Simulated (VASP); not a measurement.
# Ta2Se (P4/nmm) in VASP: a series of runs, part 2 of 2

VASP 6.6.1.

### 3 Relaxation of cell and atoms, PBEsol

This run uses another cell than the first one, of 18.15 Å³/atom, 0.981 times its volume.

The input, INCAR:

```
  PREC = Accurate
  ENCUT = 600
  EDIFF = 1E-6
  ISMEAR = 0
  SIGMA = 0.1
  LREAL = F
  LASPH = T
  NELM = 100
  ALGO = Normal
  ISIF = 3
  LWAVE = F
  LCHARG = F
  GGA = PS
  IBRION = 2
  NSW = 70
  EDIFFG = -0.005
```

The input, KPOINTS:

```
regular mesh
0
Gamma
  10 10 4
```

The input, POSCAR:

```
Ta2Se
1.0
    3.3641499081      0.0000000000      0.0000000000
    0.0000000000      3.3641499081      0.0000000000
    0.0000000000      0.0000000000      9.6196537257
Ta Se
4 2
Direct
    0.5000000000      0.0000000000      0.7507982794
    0.0000000000      0.5000000000      0.2492017206
    0.5000000000      0.0000000000      0.0785342111
    0.0000000000      0.5000000000      0.9214657889
    0.5000000000      0.0000000000      0.3731801085
    0.0000000000      0.5000000000      0.6268198915
```

Potentials or basis: VASP PAW PBE potentials, release 64 (Ta_pv, Se).

Launch:

```
cat potpaw_PBE.64/Ta_pv/POTCAR potpaw_PBE.64/Se/POTCAR > POTCAR
mpirun -np 1 vasp_std > vasp.out
```

OUTCAR:

```text
PREC = Accurate
   ENCUT = 600
   EDIFF = 1E-6
   ISMEAR = 0
   LREAL = F
   LASPH = T
   NELM = 100
   ISIF = 3
   GGA = PS
   IBRION = 2
   NSW = 70
   EDIFFG = -0.005

 ion  position               nearest neighbor table
   1  0.500  0.000  0.751-   6 2.66   6 2.66   6 2.66   6 2.66   4 2.89   4 2.89   4 2.89   4 2.89
                             3 3.15
   2  0.000  0.500  0.249-   5 2.66   5 2.66   5 2.66   5 2.66   3 2.89   3 2.89   3 2.89   3 2.89
                             4 3.15
   3  0.500  0.000  0.079-   4 2.82   4 2.82   4 2.82   4 2.82   5 2.83   2 2.89   2 2.89   2 2.89
                             2 2.89   1 3.15
   4  0.000  0.500  0.921-   3 2.82   3 2.82   3 2.82   3 2.82   6 2.83   1 2.89   1 2.89   1 2.89
                             1 2.89   2 3.15
   5  0.500  0.000  0.373-   2 2.66   2 2.66   2 2.66   2 2.66   3 2.83
   6  0.000  0.500  0.627-   1 2.66   1 2.66   1 2.66   1 2.66   4 2.83

  LATTYP: Found a simple tetragonal cell.
 ALAT       =     3.3641499081
 C/A-ratio  =     2.8594604844

  Lattice vectors:

 A1 = (   3.3641499081,   0.0000000000,   0.0000000000)
 A2 = (   0.0000000000,   3.3641499081,   0.0000000000)
 A3 = (   0.0000000000,   0.0000000000,   9.6196537257)

Analysis of symmetry for initial positions (statically):
=====================================================================
 Subroutine PRICEL returns:
 Original cell was already a primitive cell.

 Routine SETGRP: Setting up the symmetry group for a
 simple tetragonal supercell.

 Subroutine GETGRP returns: Found 16 space group operations
 (whereof  8 operations were pure point group operations)
 out of a pool of 16 trial point group operations.

The static configuration has the point symmetry D_2d.
 The point group associated with its full space group is D_4h.

Analysis of symmetry for dynamics (positions and initial velocities):
=====================================================================
 Subroutine PRICEL returns:
 Original cell was already a primitive cell.

[... 154 lines left out ...]
   NGX = 13   NGY = 13   NGZ = 39

--------------------------------------- Ionic step        1  -------------------------------------------

 number of electron      55.9999997 magnetization

 Free energy of the ion-electron system (eV)
  ---------------------------------------------------
  ext. energy  EPLUGINS =         0.00000000
  ---------------------------------------------------
  free energy    TOTEN  =       -60.77489993 eV

  energy without entropy =      -60.75797994  energy(sigma->0) =      -60.76643993

------------------------ aborting loop because EDIFF is reached ----------------------------------------

  FORCE on cell =-STRESS in cart. coord.  units (eV):
  Direction    XX          YY          ZZ          XY          YZ          ZX
  --------------------------------------------------------------------------------------
  -------------------------------------------------------------------------------------
  Total       -0.3592335     -0.3592335     -0.2223273      0.0000000      0.0000000      0.0000000
  in kB       -5.2866096     -5.2866096     -3.2718492      0.0000000      0.0000000      0.0000000
  external PRESSURE =      -4.6150228 kB  Pullay stress =       0.0000000 kB
[... 101 lines left out ...]
  FREE ENERGIE OF THE ION-ELECTRON SYSTEM (eV)
  ---------------------------------------------------
  free  energy   TOTEN  =       -60.7764282154 eV

  energy  without entropy=      -60.7595907768  energy(sigma->0) =      -60.76800950

[... ionic steps 4 to 18 ...]

--------------------------------------- Ionic step       19  -------------------------------------------

 number of electron      55.9999994 magnetization

------------------------ aborting loop because EDIFF is reached ----------------------------------------
[... 75 lines left out ...]
--------------------------------------- Ionic step       21  -------------------------------------------

 number of electron      55.9999994 magnetization

 Free energy of the ion-electron system (eV)
  ---------------------------------------------------
  ext. energy  EPLUGINS =         0.00000000
  ---------------------------------------------------
  free energy    TOTEN  =       -60.79358929 eV

  energy without entropy =      -60.77409135  energy(sigma->0) =      -60.78384032

 E-fermi :   6.3468     XC(G=0): -11.9468

 val. band max:        6.3444731377   @ k =   0.1000   0.0000   0.2500
 cond. band min:       6.3568934208   @ k =   0.1000   0.0000   0.2500
 fundamental gap:      0.0124202831
 Fermi energy:         6.3468186165

 k-point     1 :       0.0000    0.0000    0.0000
  band No.  band energies     occupation
      1     -28.5690      2.00000
      2     -28.5690      2.00000
      3     -28.5469      2.00000
      4     -28.5469      2.00000
      5     -28.5043      2.00000
      6     -28.4503      2.00000
[... 853 lines left out ...]
     32       7.2647      0.00000
     33       7.4017      0.00000

 [... further k-points ...]
[... 5 lines left out ...]
  --------------------------------------------------------------------------------------
  -------------------------------------------------------------------------------------
  Total       -0.0109689     -0.0109689     -0.0115676      0.0000000      0.0000000      0.0000000
  in kB       -0.1581111     -0.1581111     -0.1667421      0.0000000      0.0000000      0.0000000
  external PRESSURE =      -0.1609881 kB  Pullay stress =       0.0000000 kB
[... 21 lines left out ...]
  FREE ENERGIE OF THE ION-ELECTRON SYSTEM (eV)
  ---------------------------------------------------
  free  energy   TOTEN  =       -60.7935892931 eV

  energy  without entropy=      -60.7740913471  energy(sigma->0) =      -60.78384032

 reached required accuracy - stopping structural energy minimisation
```

OSZICAR:

```text
N       E                     dE             d eps       ncg     rms          rms(c)
DAV:   1     0.550333036610E+03    0.55033E+03   -0.33107E+04  4158   0.189E+03
DAV:   2    -0.344172882262E+02   -0.58475E+03   -0.57695E+03  4691   0.497E+02
DAV:   3    -0.642379334336E+02   -0.29821E+02   -0.29438E+02  5452   0.922E+01
[... 164 lines left out ...]
DAV:   2    -0.607935863154E+02    0.15412E-06   -0.42976E-07  2255   0.455E-03
  20 F= -.60793586E+02 E0= -.60783832E+02  d E =-.497888E-05
       N       E                     dE             d eps       ncg     rms          rms(c)
DAV:   1    -0.607935889513E+02   -0.24818E-05   -0.14016E-04  4231   0.670E-02    0.673E-03
DAV:   2    -0.607935892931E+02   -0.34180E-06   -0.91063E-06  5142   0.157E-02
  21 F= -.60793589E+02 E0= -.60783840E+02  d E =-.297771E-05
```

Run time: 48 min. Hardware: 1 thread of Intel Xeon Platinum 8259CL at 2.50GHz (Skylake/Cascade Lake), shared host; peak memory 0.42 GiB.

What came out:

```
Free energy                            : -60.7936 eV
Relaxed volume                         : 18.52 Å³/atom
Relaxed cell                           : a = 3.359 Å, b = 3.359 Å, c = 9.849 Å, α = 90.00°, β = 90.00°, γ = 90.00°
Space group after relaxing (to 0.05 Å) : P4/nmm (No. 129)
Energy gained by relaxing              : 3.1 meV/atom
Ionic steps                            : 21
Pressure after relaxing                : 0.0 GPa
Largest force after relaxing           : 0.005 eV/Å
Band gap on the k mesh                 : zero (band 28 reaches 6.55 eV, above the bottom of band 29 at 6.17 eV)
```

Forces on the atoms (eV/Å):
```
Ta   0.000  0.000  0.003
Ta   0.000  0.000 -0.003
Ta   0.000  0.000  0.001
Ta   0.000  0.000 -0.001
Se   0.000  0.000 -0.005
Se   0.000  0.000  0.005
```

The path:
```tsv
step	energy change (eV)	largest force (eV/Å)	pressure (GPa)	volume (Å³)
1	0.0000	0.1645	-0.46	108.87
2	-0.0003	0.0505	1.23	108.05
3	-0.0015	0.0964	0.43	108.43
4	-0.0044	0.0792	0.36	108.67
5	-0.0099	0.1278	0.20	109.37
6	-0.0085	0.2136	-0.02	110.78
7	-0.0112	0.1668	0.09	109.97
8	-0.0137	0.1377	-0.04	110.25
9	-0.0167	0.0885	-0.24	110.72
10	-0.0177	0.0549	-0.60	111.65
11	-0.0181	0.0312	-0.49	111.33
12	-0.0179	0.0369	0.62	110.86
13	-0.0186	0.0307	0.02	111.12
14	-0.0187	0.0069	0.02	111.12
15	-0.0187	0.0074	0.02	111.12
16	-0.0187	0.0067	-0.01	111.15
17	-0.0187	0.0062	-0.03	111.17
18	-0.0187	0.0064	-0.05	111.16
19	-0.0187	0.0066	-0.05	111.15
20	-0.0187	0.0066	-0.03	111.15
21	-0.0187	0.0048	-0.02	111.15
```

Final structure:
```
CELL_PARAMETERS angstrom
3.35946 0.00000 0.00000
0.00000 3.35946 0.00000
0.00000 0.00000 9.84852
ATOMIC_POSITIONS crystal
Ta 0.50000 0.00000 0.75854
Ta 0.00000 0.50000 0.24146
Ta 0.50000 0.00000 0.07619
Ta 0.00000 0.50000 0.92381
Se 0.50000 0.00000 0.36391
Se 0.00000 0.50000 0.63609
```

Levels at points of the mesh, in eV from the Fermi level:
```tsv
k point	band 24	band 25	band 26	band 27	band 28	band 29	band 30	band 31	band 32	band 33
(0.00, 0.00, 0.00)	-2.60	-1.27	-0.18	0.20	0.20	0.39	0.39	0.69	1.35	1.54
(0.50, 0.00, 0.00)	-1.57	-1.44	-1.44	-1.19	-1.19	0.61	0.61	1.30	1.30	2.60
(0.50, 0.50, 0.00)	-2.04	-1.90	-1.90	-0.36	-0.36	1.29	1.29	2.77	2.77	3.31
(0.00, 0.00, 0.50)	-2.61	-1.23	-0.18	0.20	0.20	0.37	0.37	0.69	0.81	1.03
(0.50, 0.00, 0.50)	-2.08	-1.48	-1.48	-1.04	-1.04	0.78	0.78	1.51	1.51	2.47
(0.50, 0.50, 0.50)	-2.04	-1.89	-1.89	-0.33	-0.33	0.75	0.75	2.85	2.85	3.31
```

Caveat: the PAW data sets were made with another functional, which shifts forces and pressure a little; spin-orbit coupling is left out, which moves the levels of the heavy elements. Zero-point motion and thermal expansion aren't in these numbers.
